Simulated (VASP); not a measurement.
# YSe (Fm-3m) in VASP: a series of runs

One crystal, YSe, is run at these levels: PBEsol; tasks: single point.

All numbers are computed with VASP 6.6.1; they aren't measurements. Logs are shortened: lines on timing, memory, paths and dates and some standing lists are left out, and cuts for length are marked.

### Step 1. The cell of the first run

The structure is cubic, space group Fm-3m (No. 225). Conventional cell: a = 5.923 Å, b = 5.923 Å, c = 5.923 Å, α = 90.00°, β = 90.00°, γ = 90.00°. Y (site symmetry m-3m) is surrounded by 6 Se at 2.96 Å. Se (site symmetry m-3m) is surrounded by 6 Y at 2.96 Å.

### Step 2. Single point, PBEsol (strain +0.030 along x and y, +0.030 along z, atoms carried along)

The input, INCAR:

```
PREC = Accurate ; ENCUT = 520
EDIFF = 1E-6 ; ISMEAR = 0
SIGMA = 0.15 ; LREAL = False
LASPH = True ; NELM = 60
ALGO = Normal ; ISIF = 2
LWAVE = False ; LCHARG = False
GGA = PS ; NBANDS = 16
```

The input, KPOINTS:

```
Automatic mesh
0
Gamma
  14 14 14
```

The input, POSCAR:

```
YSe
1.0
    0.0000000000      2.9612500000      2.9612500000
    2.9612500000      0.0000000000      2.9612500000
    2.9612500000      2.9612500000      0.0000000000
Y Se
1 1
Direct
    0.0000000000      0.0000000000      0.0000000000
    0.5000000000      0.5000000000      0.5000000000
```

Potentials or basis: VASP PAW PBE potentials, release 64 (Y_sv, Se).

The run is started by

```console
> cat potpaw_PBE.64/Y_sv/POTCAR potpaw_PBE.64/Se/POTCAR > POTCAR
> mpirun -np 1 vasp_std > vasp.out
```

OUTCAR:

```text
PREC = Accurate
   ENCUT = 520
   EDIFF = 1E-6
   ISMEAR = 0
   LREAL = False
   LASPH = True
   NELM = 60
   ISIF = 2
   GGA = PS

 ion  position               nearest neighbor table
   1  0.000  0.000  0.000-   2 2.96   2 2.96   2 2.96   2 2.96   2 2.96   2 2.96
   2  0.500  0.500  0.500-   1 2.96   1 2.96   1 2.96   1 2.96   1 2.96   1 2.96

  LATTYP: Found a face centered cubic cell.
 ALAT       =     5.9225000000

  Lattice vectors:

 A1 = (   0.0000000000,   2.9612500000,   2.9612500000)
 A2 = (   2.9612500000,   0.0000000000,   2.9612500000)
 A3 = (   2.9612500000,   2.9612500000,   0.0000000000)

Analysis of symmetry for initial positions (statically):
=====================================================================
 Subroutine PRICEL returns:
 Original cell was already a primitive cell.

 Routine SETGRP: Setting up the symmetry group for a
 face centered cubic supercell.

 Subroutine GETGRP returns: Found 48 space group operations
 (whereof 48 operations were pure point group operations)
 out of a pool of 48 trial point group operations.

The static configuration has the point symmetry O_h .

Analysis of symmetry for dynamics (positions and initial velocities):
=====================================================================
 Subroutine PRICEL returns:
 Original cell was already a primitive cell.

 Routine SETGRP: Setting up the symmetry group for a
 face centered cubic supercell.

 Subroutine GETGRP returns: Found 48 space group operations
 (whereof 48 operations were pure point group operations)
 out of a pool of 48 trial point group operations.

The dynamic configuration has the point symmetry O_h .

 Subroutine INISYM returns: Found 48 space group operations
 (whereof 48 operations are pure point group operations),
 and found     1 'primitive' translations

----------------------------------------------------------------------------------------

                                     Primitive cell

  volume of cell :      51.9344

  direct lattice vectors                    reciprocal lattice vectors
     0.000000000  2.961250000  2.961250000    -0.168847615  0.168847615  0.168847615
     2.961250000  0.000000000  2.961250000     0.168847615 -0.168847615  0.168847615
     2.961250000  2.961250000  0.000000000     0.168847615  0.168847615 -0.168847615

  length of vectors
     4.187839912  4.187839912  4.187839912     0.292452648  0.292452648  0.292452648

  position of ions in fractional coordinates (direct lattice)
     0.000000000  0.000000000  0.000000000
     0.500000000  0.500000000  0.500000000

  ion indices of the primitive-cell ions
   primitive index   ion index
                 1           1
                 2           2

----------------------------------------------------------------------------------------

 KPOINTS: Automatic mesh

Automatic generation of k-mesh.
 Grid dimensions read from file:
 generate k-points for:   14   14   14

 Generating k-lattice:

  Cartesian coordinates                     Fractional coordinates (reciprocal lattice)
    -0.012060544  0.012060544  0.012060544     0.071428571  0.000000000  0.000000000
     0.012060544 -0.012060544  0.012060544     0.000000000  0.071428571  0.000000000
     0.012060544  0.012060544 -0.012060544     0.000000000  0.000000000  0.071428571

  Length of vectors
     0.020889475  0.020889475  0.020889475

  Shift w.r.t. Gamma in fractional coordinates (k-lattice)
     0.000000000  0.000000000  0.000000000

 Subroutine IBZKPT returns following result:
 ===========================================

 Found    104 irreducible k-points:

 Following reciprocal coordinates:
            Coordinates               Weight
  0.000000  0.000000  0.000000      1.000000
  0.071429  0.000000  0.000000      8.000000
  0.142857  0.000000  0.000000      8.000000
  0.214286  0.000000  0.000000      8.000000
  0.285714  0.000000  0.000000      8.000000
  0.357143  0.000000  0.000000      8.000000
[... 16 lines left out ...]
  0.214286  0.142857  0.000000     24.000000
  0.285714  0.142857  0.000000     24.000000
 [... further k-points ...]
   k-points           NKPTS =    104   k-points in BZ     NKDIM =    104   number of bands    NBANDS=     16
   number of dos      NEDOS =    301   number of ions     NIONS =      2
   total plane-waves  NPLWV =  32768
   dimension x,y,z NGX =    32 NGY =   32 NGZ =   32
   dimension x,y,z NGXF=    64 NGYF=   64 NGZF=   64
   ions per type =               1   1
   NGX,Y,Z   is equivalent  to a cutoff of  12.70, 12.70, 12.70 a.u.
   NGXF,Y,Z  is equivalent  to a cutoff of  25.41, 25.41, 25.41 a.u.
 SYSTEM =  unknown system
   PREC   = accura    normal or accurate (medium, high low for compatibility)
   ISTART =      0    job   : 0-new  1-cont  2-samecut
   ICHARG =      2    charge: 1-file 2-atom 10-const
   ISPIN  =      1    spin polarized calculation?
   LNONCOLLINEAR =      F non collinear calculations
   LSORBIT =      F    spin-orbit coupling
   LASPH  =      T    aspherical Exc in radial PAW
   ENCUT  =  520.0 eV  38.22 Ry    6.18 a.u.   7.79  7.79  7.79*2*pi/ulx,y,z
   NELM   =     60;   NELMIN=  2; NELMDL= -5     # of ELM steps
   EDIFF  = 0.1E-05   stopping-criterion for ELM
   LREAL  =      F    real-space projection
   EDIFFG = 0.1E-04   stopping-criterion for IOM
   NSW    =      0    number of steps for IOM
   IBRION =     -1    ionic relax: 0-MD 1-quasi-New 2-CG
   NFREE  =      0    steps in history (QN), initial steepest desc. (CG)
   ISIF   =      2    stress and relaxation
   ISYM   =      2    0-nonsym 1-usesym 2-fastsym
   POTIM  = 0.5000    time-step for ionic-motion
   TEBEG  =    0.0;   TEEND  =   0.0 temperature during run
   PSTRESS=    0.0 pullay stress
   NELECT =      17.0000    total number of electrons
   NUPDOWN=      -1.0000    fix difference up-down
   EMIN   =  10.00;   EMAX   =-10.00  energy-range for DOS
   EFERMI =   0.00;   METHOD = LEGACY
   ISMEAR =     0;   SIGMA  =   0.15  broadening in eV -4-tet -1-fermi 0-gaus
   EFERMI_NEDOS =   21; number of points for ismear=-14 and -15
   IALGO  =     38    algorithm
   IMIX   =      4    mixing-type and parameters
     AMIX     =   0.40;   BMIX     =  1.00
     AMIX_MAG =   1.60;   BMIX_MAG =  1.00
  volume/ion in A,a.u.               =      25.97       175.24
  Fermi-wavevector in a.u.,A,eV,Ry     =   1.128252  2.132087 17.319568  1.272952
  Thomas-Fermi vector in A             =   2.264941
   LORBIT       =      0    0 simple, 1 ext, 2 COOP (PROOUT), +10 PAW based schemes
   GGA     = PS    functional components
   LHFCALC =     F    Hartree Fock is set to
   AEXX    =    0.0000 exact exchange contribution
   IVDW    =     0    specifies the selected vdW correction
   LEPSILON=     F    determine dielectric tensor
   LRPA    =     F    only Hartree local field effects (RPA)
 non-spin polarized calculation
 Gauss-broadening in eV      SIGMA  =   0.15
  energy-cutoff  :      520.00
  volume of cell :       51.93
 maximum number of plane-waves:      1416
   NGX = 15   NGY = 15   NGZ = 15

 number of electron      16.9999998 magnetization

 Free energy of the ion-electron system (eV)
  ---------------------------------------------------
  ext. energy  EPLUGINS =         0.00000000
  ---------------------------------------------------
  free energy    TOTEN  =       -14.22998343 eV

  energy without entropy =      -14.21582653  energy(sigma->0) =      -14.22290498

 E-fermi :   5.2183     XC(G=0):  -9.9316

 val. band max:        5.2155999047   @ k =   0.3571   0.1429   0.0714
 cond. band min:       5.2251138052   @ k =   0.5000   0.2857   0.1429
 fundamental gap:      0.0095139006
 Fermi energy:         5.2182972668

 k-point     1 :       0.0000    0.0000    0.0000
  band No.  band energies     occupation
      1     -38.6443      2.00000
      2     -18.6094      2.00000
      3     -18.6094      2.00000
      4     -18.6094      2.00000
      5      -9.6165      2.00000
      6       2.2003      2.00000
[... 8 lines left out ...]
     15      11.2531      0.00000
     16      16.3076      0.00000

 k-point     2 :       0.0714    0.0000    0.0000
  band No.  band energies     occupation
      1     -38.6438      2.00000
      2     -18.6189      2.00000
      3     -18.6100      2.00000
      4     -18.6100      2.00000
      5      -9.5798      2.00000
      6       1.8631      2.00000
[... 8 lines left out ...]
     15      11.4357      0.00000
     16      15.5632      0.00000

 k-point     3 :       0.1429    0.0000    0.0000
  band No.  band energies     occupation
      1     -38.6425      2.00000
      2     -18.6453      2.00000
      3     -18.6119      2.00000
      4     -18.6119      2.00000
      5      -9.4753      2.00000
      6       1.1553      2.00000
[... 8 lines left out ...]
     15      11.8833      0.00000
     16      14.4935      0.00000

 k-point     4 :       0.2143    0.0000    0.0000
  band No.  band energies     occupation
      1     -38.6406      2.00000
      2     -18.6830      2.00000
      3     -18.6145      2.00000
      4     -18.6145      2.00000
      5      -9.3196      2.00000
      6       0.3963      2.00000
[... 8 lines left out ...]
     15      12.0863      0.00000
     16      14.0164      0.00000
[... 324 lines left out ...]
 k-point    22 :       0.1429    0.1429    0.0000
  band No.  band energies     occupation
      1     -38.6419      2.00000
      2     -18.6421      2.00000
      3     -18.6196      2.00000
      4     -18.6196      2.00000
      5      -9.4440      2.00000
      6       0.7832      2.00000
[... 8 lines left out ...]
     15      12.1445      0.00000
     16      14.4664      0.00000

 k-point    23 :       0.2143    0.1429    0.0000
  band No.  band energies     occupation
      1     -38.6405      2.00000
      2     -18.6654      2.00000
      3     -18.6243      2.00000
      4     -18.6222      2.00000
      5      -9.3460      2.00000
      6       0.3513      2.00000
[... 8 lines left out ...]
     15      12.5143      0.00000
     16      13.2129      0.00000

 k-point    24 :       0.2857    0.1429    0.0000
  band No.  band energies     occupation
      1     -38.6386      2.00000
      2     -18.6984      2.00000
      3     -18.6284      2.00000
      4     -18.6249      2.00000
      5      -9.2125      2.00000
      6      -0.0783      2.00000
[... 8 lines left out ...]
     15      11.8834      0.00000
     16      12.9104      0.00000

 [... further k-points ...]

------------------------ aborting loop because EDIFF is reached ----------------------------------------

  FORCE on cell =-STRESS in cart. coord.  units (eV):
  Direction    XX          YY          ZZ          XY          YZ          ZX
  --------------------------------------------------------------------------------------
  -------------------------------------------------------------------------------------
  Total       -2.5737761     -2.5737761     -2.5737761      0.0000000      0.0000000      0.0000000
  in kB      -79.4010294    -79.4010294    -79.4010294      0.0000000      0.0000000      0.0000000
  external PRESSURE =     -79.4010294 kB  Pullay stress =       0.0000000 kB

 VOLUME and BASIS-vectors are now :
 -----------------------------------------------------------------------------
  energy-cutoff  :      520.00
  volume of cell :       51.93
      direct lattice vectors                 reciprocal lattice vectors
     0.000000000  2.961250000  2.961250000    -0.168847615  0.168847615  0.168847615
     2.961250000  0.000000000  2.961250000     0.168847615 -0.168847615  0.168847615
     2.961250000  2.961250000  0.000000000     0.168847615  0.168847615 -0.168847615

 POSITION                                       TOTAL-FORCE (eV/Angst)
 -----------------------------------------------------------------------------------
      0.00000      0.00000      0.00000         0.000000     -0.000000      0.000000
      2.96125      2.96125      2.96125        -0.000000      0.000000     -0.000000
 -----------------------------------------------------------------------------------
    total drift:                                0.000000     -0.000000     -0.000000

  FREE ENERGIE OF THE ION-ELECTRON SYSTEM (eV)
  ---------------------------------------------------
  free  energy   TOTEN  =       -14.2299834348 eV

  energy  without entropy=      -14.2158265290  energy(sigma->0) =      -14.22290498
```

Wall time 49 s (1 thread of Intel Xeon Platinum 8488C (Sapphire Rapids), shared host); peak memory 0.25 GiB.

What came out:

```yaml
Free_energy: -14.2300 eV
Pressure: -7.9 GPa
Band_gap_on_the_k_mesh: none (metal or under the smearing width)
```

Caveat: the PAW data sets were made with another functional, which shifts forces and pressure a little.

(Part 1 of 3 ends here.)
